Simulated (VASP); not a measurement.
# Te2Au (P-3m1) in VASP: further runs

The runs below take Te2Au through single point, with PBEsol.

All numbers are computed with VASP 6.6.1; they aren't measurements. Logs are shortened: lines on timing, memory, paths and dates and some standing lists are left out, and cuts for length are marked.

## (1) The cell of the first run

The structure is trigonal, space group P-3m1 (No. 164). Conventional cell: a = 4.082 Å, b = 4.082 Å, c = 4.954 Å, α = 90.00°, β = 90.00°, γ = 120.00°. Within 3.8 Å of Te (site symmetry 3m) lie 3 Au at 2.77 Å and 6 Te at 3.12 to 3.74 Å. Au (site symmetry -3m) has 6 Te at 2.77 Å within 3.6 Å.

## (2) Single point, PBEsol (23.82 Å³/atom)

INCAR

```
SYSTEM = Te2Au
PREC     = Accurate       ! precision mode
ENCUT    = 520            ! plane-wave cutoff, eV
EDIFF    = 1E-7           ! SCF threshold, eV
ISMEAR   = 0              ! smearing method
SIGMA    = 0.1            ! smearing width, eV
LREAL    = .FALSE.        ! projectors in reciprocal space
LASPH    = .TRUE.         ! aspherical terms in the spheres
NELM     = 100            ! most SCF steps
ALGO     = Normal         ! electronic algorithm
ISIF     = 2              ! what is computed and relaxed
LWAVE    = .FALSE.        ! write WAVECAR
LCHARG   = .FALSE.        ! write CHGCAR
GGA      = PS             ! functional
NBANDS   = 18             ! bands
```

KPOINTS

```
regular mesh
0
G
  12 12 8
  0 0 0
```

POSCAR

```
Te2Au
1.0
    4.0816421550      0.0000000000      0.0000000000
   -2.0408210775      3.5348057954      0.0000000000
    0.0000000000      0.0000000000      4.9535795943
Te Au
2 1
Direct
    0.6666666667      0.3333333333      0.2928568693
    0.3333333333      0.6666666667      0.7071431307
    0.0000000000      0.0000000000      0.0000000000
```

Potentials or basis: VASP PAW PBE potentials, release 64 (Te, Au).

Launch:

```
$ cat potpaw_PBE.64/Te/POTCAR potpaw_PBE.64/Au/POTCAR > POTCAR
$ mpirun -np 1 vasp_std > vasp.out
```

OUTCAR:

```text
SYSTEM = Te2Au
   PREC = Accurate
   ENCUT = 520
   EDIFF = 1E-7
   ISMEAR = 0
   LREAL = .FALSE.
   LASPH = .TRUE.
   NELM = 100
   ISIF = 2
   GGA = PS

 ion  position               nearest neighbor table
   1  0.667  0.333  0.293-   3 2.77   3 2.77   3 2.77   2 3.12   2 3.12   2 3.12
   2  0.333  0.667  0.707-   3 2.77   3 2.77   3 2.77   1 3.12   1 3.12   1 3.12
   3  0.000  0.000  0.000-   1 2.77   2 2.77   1 2.77   2 2.77   1 2.77   2 2.77

  LATTYP: Found a hexagonal cell.
 ALAT       =     4.0816421550
 C/A-ratio  =     1.2136241753

  Lattice vectors:

 A1 = (   4.0816421550,   0.0000000000,   0.0000000000)
 A2 = (  -2.0408210775,   3.5348057954,   0.0000000000)
 A3 = (   0.0000000000,   0.0000000000,   4.9535795943)

Analysis of symmetry for initial positions (statically):
=====================================================================
 Subroutine PRICEL returns:
 Original cell was already a primitive cell.

 Routine SETGRP: Setting up the symmetry group for a
 hexagonal supercell.

 Subroutine GETGRP returns: Found 12 space group operations
 (whereof 12 operations were pure point group operations)
 out of a pool of 24 trial point group operations.

The static configuration has the point symmetry D_3d.

Analysis of symmetry for dynamics (positions and initial velocities):
=====================================================================
 Subroutine PRICEL returns:
 Original cell was already a primitive cell.

 Routine SETGRP: Setting up the symmetry group for a
 hexagonal supercell.

 Subroutine GETGRP returns: Found 12 space group operations
 (whereof 12 operations were pure point group operations)
 out of a pool of 24 trial point group operations.

The dynamic configuration has the point symmetry D_3d.

 Subroutine INISYM returns: Found 12 space group operations
 (whereof 12 operations are pure point group operations),
 and found     1 'primitive' translations

----------------------------------------------------------------------------------------

                                     Primitive cell

  volume of cell :      71.4693

  direct lattice vectors                    reciprocal lattice vectors
     4.081642155  0.000000000  0.000000000     0.244999430  0.141450487  0.000000000
    -2.040821077  3.534805795  0.000000000     0.000000000  0.282900973  0.000000000
     0.000000000  0.000000000  4.953579594     0.000000000  0.000000000  0.201874217

  length of vectors
     4.081642155  4.081642155  4.953579594     0.282900973  0.282900973  0.201874217

  position of ions in fractional coordinates (direct lattice)
     0.666666667  0.333333333  0.292856869
     0.333333333  0.666666667  0.707143131
     0.000000000  0.000000000  0.000000000

  ion indices of the primitive-cell ions
   primitive index   ion index
                 1           1
                 2           2
                 3           3

----------------------------------------------------------------------------------------

 KPOINTS: regular mesh

Automatic generation of k-mesh.
 Grid dimensions read from file:
 generate k-points for:   12   12    8

 Generating k-lattice:

  Cartesian coordinates                     Fractional coordinates (reciprocal lattice)
     0.020416619  0.011787541  0.000000000     0.083333333  0.000000000  0.000000000
     0.000000000  0.023575081  0.000000000     0.000000000  0.083333333  0.000000000
     0.000000000  0.000000000  0.025234277     0.000000000  0.000000000  0.125000000

  Length of vectors
     0.023575081  0.023575081  0.025234277

  Shift w.r.t. Gamma in fractional coordinates (k-lattice)
     0.000000000  0.000000000  0.000000000

 Subroutine IBZKPT returns following result:
 ===========================================

 Found    131 irreducible k-points:

 Following reciprocal coordinates:
            Coordinates               Weight
  0.000000  0.000000  0.000000      1.000000
  0.083333 -0.000000  0.000000      6.000000
  0.166667  0.000000  0.000000      6.000000
  0.250000  0.000000  0.000000      6.000000
  0.333333  0.000000  0.000000      6.000000
  0.416667  0.000000  0.000000      6.000000
[... 16 lines left out ...]
  0.166667  0.000000  0.125000      6.000000
  0.000000  0.166667  0.125000      6.000000
 [... further k-points ...]
   k-points           NKPTS =    131   k-points in BZ     NKDIM =    131   number of bands    NBANDS=     18
   number of dos      NEDOS =    301   number of ions     NIONS =      3
   total plane-waves  NPLWV =  36000
   dimension x,y,z NGX =    30 NGY =   30 NGZ =   40
   dimension x,y,z NGXF=    60 NGYF=   60 NGZF=   80
   ions per type =               2   1
   NGX,Y,Z   is equivalent  to a cutoff of  12.22, 12.22, 13.42 a.u.
   NGXF,Y,Z  is equivalent  to a cutoff of  24.44, 24.44, 26.85 a.u.
 SYSTEM =  Te2Au
   PREC   = accura    normal or accurate (medium, high low for compatibility)
   ISTART =      0    job   : 0-new  1-cont  2-samecut
   ICHARG =      2    charge: 1-file 2-atom 10-const
   ISPIN  =      1    spin polarized calculation?
   LNONCOLLINEAR =      F non collinear calculations
   LSORBIT =      F    spin-orbit coupling
   LASPH  =      T    aspherical Exc in radial PAW
   ENCUT  =  520.0 eV  38.22 Ry    6.18 a.u.   7.59  7.59  9.21*2*pi/ulx,y,z
   NELM   =    100;   NELMIN=  2; NELMDL= -5     # of ELM steps
   EDIFF  = 0.1E-06   stopping-criterion for ELM
   LREAL  =      F    real-space projection
   EDIFFG = 0.1E-05   stopping-criterion for IOM
   NSW    =      0    number of steps for IOM
   IBRION =     -1    ionic relax: 0-MD 1-quasi-New 2-CG
   NFREE  =      0    steps in history (QN), initial steepest desc. (CG)
   ISIF   =      2    stress and relaxation
   ISYM   =      2    0-nonsym 1-usesym 2-fastsym
   POTIM  = 0.5000    time-step for ionic-motion
   TEBEG  =    0.0;   TEEND  =   0.0 temperature during run
   PSTRESS=    0.0 pullay stress
   NELECT =      23.0000    total number of electrons
   NUPDOWN=      -1.0000    fix difference up-down
   EMIN   =  10.00;   EMAX   =-10.00  energy-range for DOS
   EFERMI =   0.00;   METHOD = LEGACY
   ISMEAR =     0;   SIGMA  =   0.10  broadening in eV -4-tet -1-fermi 0-gaus
   EFERMI_NEDOS =   21; number of points for ismear=-14 and -15
   IALGO  =     38    algorithm
   IMIX   =      4    mixing-type and parameters
     AMIX     =   0.40;   BMIX     =  1.00
     AMIX_MAG =   1.60;   BMIX_MAG =  1.00
  volume/ion in A,a.u.               =      23.82       160.77
  Fermi-wavevector in a.u.,A,eV,Ry     =   1.121874  2.120035 17.124322  1.258602
  Thomas-Fermi vector in A             =   2.258531
   LORBIT       =      0    0 simple, 1 ext, 2 COOP (PROOUT), +10 PAW based schemes
   GGA     = PS    functional components
   LHFCALC =     F    Hartree Fock is set to
   AEXX    =    0.0000 exact exchange contribution
   IVDW    =     0    specifies the selected vdW correction
   LEPSILON=     F    determine dielectric tensor
   LRPA    =     F    only Hartree local field effects (RPA)
 non-spin polarized calculation
 Gauss-broadening in eV      SIGMA  =   0.10
  energy-cutoff  :      520.00
  volume of cell :       71.47
 maximum number of plane-waves:      1950
   NGX = 15   NGY = 15   NGZ = 19

 number of electron      22.9999998 magnetization

 Free energy of the ion-electron system (eV)
  ---------------------------------------------------
  ext. energy  EPLUGINS =         0.00000000
  ---------------------------------------------------
  free energy    TOTEN  =       -11.21289831 eV

  energy without entropy =      -11.20728748  energy(sigma->0) =      -11.21009289

 E-fermi :   8.8551     XC(G=0): -10.8696

 val. band max:        8.8439981534   @ k =   0.0000   0.0000   0.2500
 cond. band min:       8.8648115241   @ k =   0.2500   0.2500   0.0000
 fundamental gap:      0.0208133706
 Fermi energy:         8.8551271114

 k-point     1 :       0.0000    0.0000    0.0000
  band No.  band energies     occupation
      1      -5.3795      2.00000
      2      -1.2850      2.00000
      3       1.8586      2.00000
      4       2.6216      2.00000
      5       2.6216      2.00000
      6       3.9132      2.00000
[... 10 lines left out ...]
     17      14.6873      0.00000
     18      17.6538      0.00000

 k-point     2 :       0.0833   -0.0000    0.0000
  band No.  band energies     occupation
      1      -5.3065      2.00000
      2      -1.3532      2.00000
      3       1.9409      2.00000
      4       2.6541      2.00000
      5       2.7212      2.00000
      6       3.8865      2.00000
[... 10 lines left out ...]
     17      14.7736      0.00000
     18      16.7991      0.00000

 k-point     3 :       0.1667    0.0000    0.0000
  band No.  band energies     occupation
      1      -5.0914      2.00000
      2      -1.5394      2.00000
      3       2.1759      2.00000
      4       2.7458      2.00000
      5       2.9820      2.00000
      6       3.7931      2.00000
[... 10 lines left out ...]
     17      14.9522      0.00000
     18      15.9004      0.00000

 k-point     4 :       0.2500    0.0000    0.0000
  band No.  band energies     occupation
      1      -4.7468      2.00000
      2      -1.8107      2.00000
      3       2.5318      2.00000
      4       2.8751      2.00000
      5       3.1676      2.00000
      6       3.6256      2.00000
[... 375 lines left out ...]
      4       2.6979      2.00000
      5       2.7823      2.00000
      6       3.8804      2.00000
[... 10 lines left out ...]
     17      14.7137      0.00000
     18      16.0359      0.00000

 k-point    23 :       0.1667    0.0000    0.1250
  band No.  band energies     occupation
      1      -5.0140      2.00000
      2      -1.7534      2.00000
      3       2.1484      2.00000
      4       2.6996      2.00000
      5       3.2089      2.00000
      6       3.6851      2.00000
[... 10 lines left out ...]
     17      15.6999      0.00000
     18      15.8617      0.00000

 k-point    24 :       0.0000    0.1667    0.1250
  band No.  band energies     occupation
      1      -5.0072      2.00000
      2      -1.8077      2.00000
      3       2.2834      2.00000
      4       2.8133      2.00000
      5       3.0815      2.00000
      6       3.8303      2.00000
[... 10 lines left out ...]
     17      14.7437      0.00000
     18      14.9345      0.00000

 [... further k-points ...]

------------------------ aborting loop because EDIFF is reached ----------------------------------------

  FORCE on cell =-STRESS in cart. coord.  units (eV):
  Direction    XX          YY          ZZ          XY          YZ          ZX
  --------------------------------------------------------------------------------------
  -------------------------------------------------------------------------------------
  Total        2.5558671      2.5558671      2.5548513      0.0000000      0.0000000      0.0000000
  in kB       57.2966480     57.2966480     57.2738769      0.0000000      0.0000000      0.0000000
  external PRESSURE =      57.2890577 kB  Pullay stress =       0.0000000 kB

 VOLUME and BASIS-vectors are now :
 -----------------------------------------------------------------------------
  energy-cutoff  :      520.00
  volume of cell :       71.47
      direct lattice vectors                 reciprocal lattice vectors
     4.081642155  0.000000000  0.000000000     0.244999430  0.141450487  0.000000000
    -2.040821077  3.534805795  0.000000000     0.000000000  0.282900973  0.000000000
     0.000000000  0.000000000  4.953579594     0.000000000  0.000000000  0.201874217

 POSITION                                       TOTAL-FORCE (eV/Angst)
 -----------------------------------------------------------------------------------
      2.04082      1.17827      1.45069         0.000000     -0.000000     -0.007521
     -0.00000      2.35654      3.50289        -0.000000      0.000000      0.007521
      0.00000      0.00000      0.00000        -0.000000      0.000000      0.000000
 -----------------------------------------------------------------------------------
    total drift:                                0.000000     -0.000000      0.000000

  FREE ENERGIE OF THE ION-ELECTRON SYSTEM (eV)
  ---------------------------------------------------
  free  energy   TOTEN  =       -11.2128983061 eV

  energy  without entropy=      -11.2072874755  energy(sigma->0) =      -11.21009289
```

It took 89 s on 1 thread of AMD EPYC 9R45 (Zen 5), shared host; peak memory 0.27 GiB.

Results:

| Property | Result |
| --- | --- |
| Free energy | -11.2129 eV |
| Pressure | 5.7 GPa |
| Largest force | 0.008 eV/Å |
| Band gap on the k mesh | zero (an odd number of electrons rules out a gap without spin polarisation) |

Forces in eV/Å, atoms in the order of the input:
```
Te   0.000  0.000 -0.008
Te   0.000  0.000  0.008
Au   0.000  0.000  0.000
```

Caveat: the cell stands under pressure; the PAW data sets were made with another functional, which shifts forces and pressure a little; spin-orbit coupling is left out, which moves the levels of the heavy elements.

## (3) Single point, PBEsol (24.58 Å³/atom)

This run uses another cell than the first one, of 24.58 Å³/atom.

INCAR

```
SYSTEM = Te2Au
PREC = Accurate
ENCUT = 520
EDIFF = 1E-6
ISMEAR = 0
SIGMA = 0.1
LREAL = .False.
LASPH = .True.
NELM = 80
ALGO = Normal
ISIF = 2
LWAVE = .False.
LCHARG = .False.
GGA = PS
NBANDS = 18
```

KPOINTS

```
Automatic mesh
0
Gamma
  12 12 8
  0 0 0
```

POSCAR

```
Te2Au
1.0
    4.1187327568      0.0000000000      0.0000000000
   -2.0593663784      3.5669271987      0.0000000000
    0.0000000000      0.0000000000      5.0200223664
Te Au
2 1
Direct
    0.6666666667      0.3333333333      0.2910702836
    0.3333333333      0.6666666667      0.7089297164
    0.0000000000      0.0000000000      0.0000000000
```

Potentials or basis: VASP PAW PBE potentials, release 64 (Te, Au).

Launch:

```
$ cat potpaw_PBE.64/Te/POTCAR potpaw_PBE.64/Au/POTCAR > POTCAR
$ mpirun -np 1 vasp_std > vasp.out
```

OUTCAR:

```text
SYSTEM = Te2Au
   PREC = Accurate
   ENCUT = 520
   EDIFF = 1E-6
   ISMEAR = 0
   LREAL = .False.
   LASPH = .True.
   NELM = 80
   ISIF = 2
   GGA = PS

 ion  position               nearest neighbor table
   1  0.667  0.333  0.291-   3 2.79   3 2.79   3 2.79   2 3.17   2 3.17   2 3.17
   2  0.333  0.667  0.709-   3 2.79   3 2.79   3 2.79   1 3.17   1 3.17   1 3.17
   3  0.000  0.000  0.000-   1 2.79   2 2.79   2 2.79   1 2.79   1 2.79   2 2.79

  LATTYP: Found a hexagonal cell.
 ALAT       =     4.1187327568
 C/A-ratio  =     1.2188269215

  Lattice vectors:

 A1 = (   4.1187327568,   0.0000000000,   0.0000000000)
 A2 = (  -2.0593663784,   3.5669271987,   0.0000000000)
 A3 = (   0.0000000000,   0.0000000000,   5.0200223664)

Analysis of symmetry for initial positions (statically):
=====================================================================
 Subroutine PRICEL returns:
 Original cell was already a primitive cell.

 Routine SETGRP: Setting up the symmetry group for a
 hexagonal supercell.

 Subroutine GETGRP returns: Found 12 space group operations
 (whereof 12 operations were pure point group operations)
 out of a pool of 24 trial point group operations.

[... 164 lines left out ...]

 E-fermi :   8.3674     XC(G=0): -10.7176

 val. band max:        8.3627014831   @ k =  -0.0833   0.5000   0.2500
 cond. band min:       8.4056557020   @ k =   0.1667   0.0833   0.1250
 fundamental gap:      0.0429542189
 Fermi energy:         8.3673771729

 k-point     1 :       0.0000    0.0000    0.0000
  band No.  band energies     occupation
      1      -5.5770      2.00000
      2      -1.7531      2.00000
      3       1.6054      2.00000
      4       2.3326      2.00000
      5       2.3326      2.00000
      6       3.5788      2.00000
[... 481 lines left out ...]
      5       2.7541      2.00000
      6       3.4985      2.00000
[... 10 lines left out ...]
     17      14.2200      0.00000
     18      14.4403      0.00000

 [... further k-points ...]

------------------------ aborting loop because EDIFF is reached ----------------------------------------

  FORCE on cell =-STRESS in cart. coord.  units (eV):
  Direction    XX          YY          ZZ          XY          YZ          ZX
  --------------------------------------------------------------------------------------
  -------------------------------------------------------------------------------------
  Total        1.1780782      1.1780782      1.1785434      0.0000000      0.0000000      0.0000000
  in kB       25.5930000     25.5930000     25.6031056      0.0000000      0.0000000      0.0000000
  external PRESSURE =      25.5963685 kB  Pullay stress =       0.0000000 kB

 VOLUME and BASIS-vectors are now :
 -----------------------------------------------------------------------------
  energy-cutoff  :      520.00
  volume of cell :       73.75
      direct lattice vectors                 reciprocal lattice vectors
     4.118732757  0.000000000  0.000000000     0.242793126  0.140176676  0.000000000
    -2.059366378  3.566927199  0.000000000     0.000000000  0.280353353  0.000000000
     0.000000000  0.000000000  5.020022366     0.000000000  0.000000000  0.199202300

 POSITION                                       TOTAL-FORCE (eV/Angst)
 -----------------------------------------------------------------------------------
      2.05937      1.18898      1.46118        -0.000000      0.000000     -0.004100
     -0.00000      2.37795      3.55884         0.000000     -0.000000      0.004100
      0.00000      0.00000      0.00000         0.000000      0.000000      0.000000
 -----------------------------------------------------------------------------------
    total drift:                                0.000000     -0.000000     -0.000000

  FREE ENERGIE OF THE ION-ELECTRON SYSTEM (eV)
  ---------------------------------------------------
  free  energy   TOTEN  =       -11.2715686972 eV

  energy  without entropy=      -11.2653765028  energy(sigma->0) =      -11.26847260
```

OSZICAR:

```text
N       E                     dE             d eps       ncg     rms          rms(c)
DAV:   1     0.110680307223E+03    0.11068E+03   -0.96695E+03  4724   0.107E+03
DAV:   2    -0.726916070936E+01   -0.11795E+03   -0.11472E+03  5730   0.204E+02
DAV:   3    -0.119182291071E+02   -0.46491E+01   -0.46019E+01  5556   0.401E+01
DAV:   4    -0.119770422507E+02   -0.58813E-01   -0.58779E-01  5756   0.494E+00
DAV:   5    -0.119782560915E+02   -0.12138E-02   -0.12138E-02  5488   0.662E-01    0.151E+01
DAV:   6    -0.113454133821E+02    0.63284E+00   -0.41650E+00  4914   0.193E+01    0.109E+01
DAV:   7    -0.112819276064E+02    0.63486E-01   -0.36582E-01  4848   0.613E+00    0.474E+00
DAV:   8    -0.112737193725E+02    0.82082E-02   -0.32227E-02  5194   0.102E+00    0.108E+00
DAV:   9    -0.112716028014E+02    0.21166E-02   -0.65029E-03  5112   0.809E-01    0.338E-01
DAV:  10    -0.112715726900E+02    0.30111E-04   -0.65771E-04  5402   0.160E-01    0.730E-02
DAV:  11    -0.112715694263E+02    0.32637E-05   -0.48303E-05  5706   0.469E-02    0.384E-02
DAV:  12    -0.112715686972E+02    0.72912E-06   -0.79178E-06  5390   0.260E-02
   1 F= -.11271569E+02 E0= -.11268473E+02  d E =-.619219E-02
```

Wall time 85 s (1 thread of AMD EPYC 9R45 (Zen 5), shared host); peak memory 0.28 GiB.

Results:

| Item | Value |
| --- | --- |
| Free energy | -11.2716 eV |
| Pressure | 2.6 GPa |
| Largest force | 0.004 eV/Å |
| Band gap on the k mesh | zero (an odd number of electrons rules out a gap without spin polarisation) |

Forces in eV/Å, atoms in the order of the input:
```
Te   0.000  0.000 -0.004
Te   0.000  0.000  0.004
Au   0.000  0.000  0.000
```

Caveat: the PAW data sets were made with another functional, which shifts forces and pressure a little; spin-orbit coupling is left out, which moves the levels of the heavy elements.
